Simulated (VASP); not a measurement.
# CdPt in VASP: further runs

Runs on CdPt. Level: PBEsol. Tasks: single point.

All numbers are computed with VASP 6.6.1; they aren't measurements. Logs are shortened: lines on timing, memory, paths and dates and some standing lists are left out, and cuts for length are marked.

### Step 1. The cell of the first run

The structure is tetragonal, space group P4mm (No. 99). Conventional cell: a = 2.985 Å, b = 2.985 Å, c = 3.846 Å, α = 90.00°, β = 90.00°, γ = 90.00°. Within 3.7 Å of Cd (site symmetry 4mm) lie 8 Pt at 2.79 to 2.92 Å and 4 Cd at 2.99 Å. Pt (site symmetry 4mm) has 8 Cd at 2.79 to 2.92 Å and 4 Pt at 2.99 Å within 3.7 Å.

### Step 2. Single point, PBEsol

Contents of INCAR:

```
PREC     = Accurate       # precision mode
ENCUT    = 500            # plane-wave cutoff, eV
EDIFF    = 1E-6           # SCF threshold, eV
ISMEAR   = -1             # smearing method
SIGMA    = 0.05           # smearing width, eV
LREAL    = False          # projectors in reciprocal space
LASPH    = True           # aspherical terms in the spheres
NELM     = 120            # most SCF steps
ALGO     = Normal         # electronic algorithm
ISIF     = 2              # what is computed and relaxed
LWAVE    = False          # write WAVECAR
LCHARG   = False          # write CHGCAR
GGA      = PS             # functional
NBANDS   = 18             # bands
GGA_COMPAT= False
```

Contents of KPOINTS:

```
Automatic mesh
0
Gamma
  9 9 7
```

Contents of POSCAR:

```
CdPt
1.0
    2.9854600000      0.0000000000      0.0000000000
    0.0000000000      2.9854600000      0.0000000000
    0.0000000000      0.0000000000      3.8460500000
Cd Pt
1 1
Direct
    0.0000000000      0.0000000000     -0.0260007020
    0.5000000000      0.5000000000      0.5000000000
```

Potentials or basis: VASP PAW PBE potentials, release 64 (Cd, Pt).

The run is started by

```sh
$ cat potpaw_PBE.64/Cd/POTCAR potpaw_PBE.64/Pt/POTCAR > POTCAR
$ mpirun -np 1 vasp_std > vasp.out
```

OUTCAR:

```text
PREC = Accurate
   ENCUT = 500
   EDIFF = 1E-6
   ISMEAR = -1
   LREAL = False
   LASPH = True
   NELM = 120
   ISIF = 2
   GGA = PS

 ion  position               nearest neighbor table
   1  0.000  0.000  0.974-   2 2.79   2 2.79   2 2.79   2 2.79   2 2.92   2 2.92   2 2.92   2 2.92

   2  0.500  0.500  0.500-   1 2.79   1 2.79   1 2.79   1 2.79   1 2.92   1 2.92   1 2.92   1 2.92

  LATTYP: Found a simple tetragonal cell.
 ALAT       =     2.9854600000
 C/A-ratio  =     1.2882604356

  Lattice vectors:

 A1 = (   2.9854600000,   0.0000000000,   0.0000000000)
 A2 = (   0.0000000000,   2.9854600000,   0.0000000000)
 A3 = (   0.0000000000,   0.0000000000,   3.8460500000)

Analysis of symmetry for initial positions (statically):
=====================================================================
 Subroutine PRICEL returns:
 Original cell was already a primitive cell.

 Routine SETGRP: Setting up the symmetry group for a
 simple tetragonal supercell.

 Subroutine GETGRP returns: Found  8 space group operations
 (whereof  8 operations were pure point group operations)
 out of a pool of 16 trial point group operations.

The static configuration has the point symmetry C_4v.

Analysis of symmetry for dynamics (positions and initial velocities):
=====================================================================
 Subroutine PRICEL returns:
 Original cell was already a primitive cell.

 Routine SETGRP: Setting up the symmetry group for a
 simple tetragonal supercell.

 Subroutine GETGRP returns: Found  8 space group operations
 (whereof  8 operations were pure point group operations)
 out of a pool of 16 trial point group operations.

The dynamic configuration has the point symmetry C_4v.

 Subroutine INISYM returns: Found  8 space group operations
 (whereof  8 operations are pure point group operations),
 and found     1 'primitive' translations

----------------------------------------------------------------------------------------

                                     Primitive cell

  volume of cell :      34.2797

  direct lattice vectors                    reciprocal lattice vectors
     2.985460000  0.000000000  0.000000000     0.334956757  0.000000000  0.000000000
     0.000000000  2.985460000  0.000000000     0.000000000  0.334956757  0.000000000
     0.000000000  0.000000000  3.846050000     0.000000000  0.000000000  0.260007020

  length of vectors
     2.985460000  2.985460000  3.846050000     0.334956757  0.334956757  0.260007020

  position of ions in fractional coordinates (direct lattice)
     0.000000000  0.000000000  0.973999298
     0.500000000  0.500000000  0.500000000

  ion indices of the primitive-cell ions
   primitive index   ion index
                 1           1
                 2           2

----------------------------------------------------------------------------------------

 KPOINTS: Automatic mesh

Automatic generation of k-mesh.
 Grid dimensions read from file:
 generate k-points for:    9    9    7

 Generating k-lattice:

  Cartesian coordinates                     Fractional coordinates (reciprocal lattice)
     0.037217417  0.000000000  0.000000000     0.111111111  0.000000000  0.000000000
     0.000000000  0.037217417  0.000000000     0.000000000  0.111111111  0.000000000
     0.000000000  0.000000000  0.037143860     0.000000000  0.000000000  0.142857143

  Length of vectors
     0.037217417  0.037217417  0.037143860

  Shift w.r.t. Gamma in fractional coordinates (k-lattice)
     0.000000000  0.000000000  0.000000000

 Subroutine IBZKPT returns following result:
 ===========================================

 Found     60 irreducible k-points:

 Following reciprocal coordinates:
            Coordinates               Weight
  0.000000  0.000000  0.000000      1.000000
  0.111111  0.000000  0.000000      4.000000
  0.222222  0.000000  0.000000      4.000000
  0.333333  0.000000  0.000000      4.000000
  0.444444  0.000000  0.000000      4.000000
  0.111111  0.111111  0.000000      4.000000
[... 16 lines left out ...]
  0.333333  0.111111  0.142857     16.000000
  0.444444  0.111111  0.142857     16.000000
 [... further k-points ...]
   k-points           NKPTS =     60   k-points in BZ     NKDIM =     60   number of bands    NBANDS=     18
   number of dos      NEDOS =    301   number of ions     NIONS =      2
   total plane-waves  NPLWV =  16128
   dimension x,y,z NGX =    24 NGY =   24 NGZ =   28
   dimension x,y,z NGXF=    48 NGYF=   48 NGZF=   56
   ions per type =               1   1
   NGX,Y,Z   is equivalent  to a cutoff of  13.36, 13.36, 12.10 a.u.
   NGXF,Y,Z  is equivalent  to a cutoff of  26.73, 26.73, 24.21 a.u.
 SYSTEM =  unknown system
   PREC   = accura    normal or accurate (medium, high low for compatibility)
   ISTART =      0    job   : 0-new  1-cont  2-samecut
   ICHARG =      2    charge: 1-file 2-atom 10-const
   ISPIN  =      1    spin polarized calculation?
   LNONCOLLINEAR =      F non collinear calculations
   LSORBIT =      F    spin-orbit coupling
   LASPH  =      T    aspherical Exc in radial PAW
   ENCUT  =  500.0 eV  36.75 Ry    6.06 a.u.   5.44  5.44  7.01*2*pi/ulx,y,z
   NELM   =    120;   NELMIN=  2; NELMDL= -5     # of ELM steps
   EDIFF  = 0.1E-05   stopping-criterion for ELM
   LREAL  =      F    real-space projection
   EDIFFG = 0.1E-04   stopping-criterion for IOM
   NSW    =      0    number of steps for IOM
   IBRION =     -1    ionic relax: 0-MD 1-quasi-New 2-CG
   NFREE  =      0    steps in history (QN), initial steepest desc. (CG)
   ISIF   =      2    stress and relaxation
   ISYM   =      2    0-nonsym 1-usesym 2-fastsym
   POTIM  = 0.5000    time-step for ionic-motion
   TEBEG  =    0.0;   TEEND  =   0.0 temperature during run
   PSTRESS=    0.0 pullay stress
   NELECT =      22.0000    total number of electrons
   NUPDOWN=      -1.0000    fix difference up-down
   EMIN   =  10.00;   EMAX   =-10.00  energy-range for DOS
   EFERMI =   0.00;   METHOD = LEGACY
   ISMEAR =    -1;   SIGMA  =   0.05  broadening in eV -4-tet -1-fermi 0-gaus
   EFERMI_NEDOS =   21; number of points for ismear=-14 and -15
   IALGO  =     38    algorithm
   IMIX   =      4    mixing-type and parameters
     AMIX     =   0.40;   BMIX     =  1.00
     AMIX_MAG =   1.60;   BMIX_MAG =  1.00
  volume/ion in A,a.u.               =      17.14       115.67
  Fermi-wavevector in a.u.,A,eV,Ry     =   1.412114  2.668509 27.130933  1.994067
  Thomas-Fermi vector in A             =   2.533896
   LORBIT       =      0    0 simple, 1 ext, 2 COOP (PROOUT), +10 PAW based schemes
   GGA     = PS    functional components
   LHFCALC =     F    Hartree Fock is set to
   AEXX    =    0.0000 exact exchange contribution
   IVDW    =     0    specifies the selected vdW correction
   LEPSILON=     F    determine dielectric tensor
   LRPA    =     F    only Hartree local field effects (RPA)
 non-spin polarized calculation
  energy-cutoff  :      500.00
  volume of cell :       34.28
 maximum number of plane-waves:       890
 NGX is ok and might be reduce to    24
   NGX = 11   NGY = 11   NGZ = 15

 number of electron      22.0000009 magnetization

 Free energy of the ion-electron system (eV)
  ---------------------------------------------------
  ext. energy  EPLUGINS =         0.00000000
  ---------------------------------------------------
  free energy    TOTEN  =        -8.73810397 eV

  energy without entropy =       -8.73173540  energy(sigma->0) =       -8.73491968

 E-fermi :   6.2018     XC(G=0): -12.6575

 val. band max:        6.1736177665   @ k =   0.4444   0.2222   0.2857
 cond. band min:       6.2213366322   @ k =   0.1111   0.1111   0.2857
 fundamental gap:      0.0477188657
 Fermi energy:         6.2018011491

 k-point     1 :       0.0000    0.0000    0.0000
  band No.  band energies     occupation
      1      -3.1787      2.00000
      2      -3.0477      2.00000
      3      -2.7851      2.00000
      4      -1.9214      2.00000
      5      -1.9214      2.00000
      6      -1.6137      2.00000
[... 10 lines left out ...]
     17      21.5791      0.00000
     18      22.1240      0.00000

 k-point     2 :       0.1111    0.0000    0.0000
  band No.  band energies     occupation
      1      -3.0079      2.00000
      2      -2.8882      2.00000
      3      -2.7019      2.00000
      4      -1.9801      2.00000
      5      -1.8999      2.00000
      6      -1.6638      2.00000
[... 10 lines left out ...]
     17      21.8443      0.00000
     18      23.4678      0.00000

 k-point     3 :       0.2222    0.0000    0.0000
  band No.  band energies     occupation
      1      -2.8662      2.00000
      2      -2.4684      2.00000
      3      -2.1783      2.00000
      4      -2.0632      2.00000
      5      -1.8457      2.00000
      6      -1.7871      2.00000
[... 10 lines left out ...]
     17      21.6040      0.00000
     18      22.9363      0.00000

 k-point     4 :       0.3333    0.0000    0.0000
  band No.  band energies     occupation
      1      -2.7372      2.00000
      2      -2.2973      2.00000
      3      -2.1672      2.00000
      4      -1.9272      2.00000
      5      -1.7788      2.00000
      6      -0.9279      2.00000
[... 10 lines left out ...]
     17      19.8538      0.00000
     18      22.1241      0.00000

 k-point     5 :       0.4444    0.0000    0.0000
  band No.  band energies     occupation
      1      -2.6558      2.00000
      2      -2.3985      2.00000
      3      -2.0145      2.00000
      4      -1.9671      2.00000
      5      -1.7363      2.00000
      6       0.3066      2.00000
[... 10 lines left out ...]
     17      20.7690      0.00000
     18      21.3006      0.00000

 k-point     6 :       0.1111    0.1111    0.0000
  band No.  band energies     occupation
      1      -2.8760      2.00000
      2      -2.7249      2.00000
      3      -2.6100      2.00000
      4      -2.0078      2.00000
      5      -1.9233      2.00000
      6      -1.6983      2.00000
[... 10 lines left out ...]
     17      22.7695      0.00000
     18      23.0392      0.00000

 k-point     7 :       0.2222    0.1111    0.0000
  band No.  band energies     occupation
      1      -2.7248      2.00000
      2      -2.4400      2.00000
      3      -2.1840      2.00000
      4      -2.1232      2.00000
      5      -1.9124      2.00000
      6      -1.5873      2.00000
[... 10 lines left out ...]
     17      21.8589      0.00000
     18      23.8994      0.00000

 k-point     8 :       0.3333    0.1111    0.0000
  band No.  band energies     occupation
      1      -2.6010      2.00000
      2      -2.3194      2.00000
      3      -2.1562      2.00000
      4      -2.1280      2.00000
      5      -1.8870      2.00000
      6      -0.5796      2.00000
[... 10 lines left out ...]
     17      19.8648      0.00000
     18      22.0126      0.00000
[... 229 lines left out ...]
     17      21.0827      0.00000
     18      22.2998      0.00000

 k-point    20 :       0.4444    0.0000    0.1429
  band No.  band energies     occupation
      1      -2.6707      2.00000
      2      -2.5433      2.00000
      3      -2.0399      2.00000
      4      -1.9161      2.00000
      5      -1.7727      2.00000
      6       0.6765      2.00000
[... 10 lines left out ...]
     17      20.8531      0.00000
     18      21.3029      0.00000

 k-point    21 :       0.1111    0.1111    0.1429
  band No.  band energies     occupation
      1      -2.8583      2.00000
      2      -2.6518      2.00000
      3      -2.4532      2.00000
      4      -1.9939      2.00000
      5      -1.8710      2.00000
      6      -1.6747      2.00000
[... 10 lines left out ...]
     17      21.8294      0.00000
     18      23.6293      0.00000

 k-point    22 :       0.2222    0.1111    0.1429
  band No.  band energies     occupation
      1      -2.7126      2.00000
      2      -2.3864      2.00000
      3      -2.3038      2.00000
      4      -1.9877      2.00000
      5      -1.9278      2.00000
      6      -1.3716      2.00000
[... 10 lines left out ...]
     17      22.1572      0.00000
     18      23.2858      0.00000

 k-point    23 :       0.3333    0.1111    0.1429
  band No.  band energies     occupation
      1      -2.6022      2.00000
      2      -2.4500      2.00000
      3      -2.1128      2.00000
      4      -2.0604      2.00000
      5      -1.9123      2.00000
      6      -0.3228      2.00000
[... 10 lines left out ...]
     17      21.7254      0.00000
     18      22.2025      0.00000

 k-point    24 :       0.4444    0.1111    0.1429
  band No.  band energies     occupation
      1      -2.5654      2.00000
      2      -2.5224      2.00000
      3      -2.1835      2.00000
      4      -1.9446      2.00000
      5      -1.8640      2.00000
      6       0.9603      2.00000
[... 10 lines left out ...]
     17      19.9983      0.00000
     18      20.5629      0.00000

 [... further k-points ...]
[... 5 lines left out ...]
  --------------------------------------------------------------------------------------
  -------------------------------------------------------------------------------------
  Total       -0.6315666     -0.6315666     -0.6160729      0.0000000      0.0000000      0.0000000
  in kB      -29.5183627    -29.5183627    -28.7942158      0.0000000      0.0000000      0.0000000
  external PRESSURE =     -29.2769804 kB  Pullay stress =       0.0000000 kB

 VOLUME and BASIS-vectors are now :
 -----------------------------------------------------------------------------
  energy-cutoff  :      500.00
  volume of cell :       34.28
      direct lattice vectors                 reciprocal lattice vectors
     2.985460000  0.000000000  0.000000000     0.334956757  0.000000000  0.000000000
     0.000000000  2.985460000  0.000000000     0.000000000  0.334956757  0.000000000
     0.000000000  0.000000000  3.846050000     0.000000000  0.000000000  0.260007020

 POSITION                                       TOTAL-FORCE (eV/Angst)
 -----------------------------------------------------------------------------------
      0.00000      0.00000      3.74605        -0.000000     -0.000000      0.725355
      1.49273      1.49273      1.92302         0.000000      0.000000     -0.725355
 -----------------------------------------------------------------------------------
    total drift:                                0.000000      0.000000      0.000289

  FREE ENERGIE OF THE ION-ELECTRON SYSTEM (eV)
  ---------------------------------------------------
  free  energy   TOTEN  =        -8.7381039669 eV

  energy  without entropy=       -8.7317354015  energy(sigma->0) =       -8.73491968
```

Wall time 48 s (1 thread of Intel Xeon 8259CL, shared host); peak memory 0.17 GiB.

Results:

* Free energy: -8.7381 eV
* Pressure: -2.9 GPa
* Largest force: 0.725 eV/Å
* Band gap on the k mesh: zero (band 11 reaches 9.27 eV, above the bottom of band 12 at 5.01 eV)

Forces on the atoms (eV/Å):
```
Cd   0.000  0.000  0.725
Pt   0.000  0.000 -0.725
```

Caveat: the PAW data sets were made with another functional, which shifts forces and pressure a little; spin-orbit coupling is left out, which moves the levels of the heavy elements.

(Continued in part 2 of 2.)
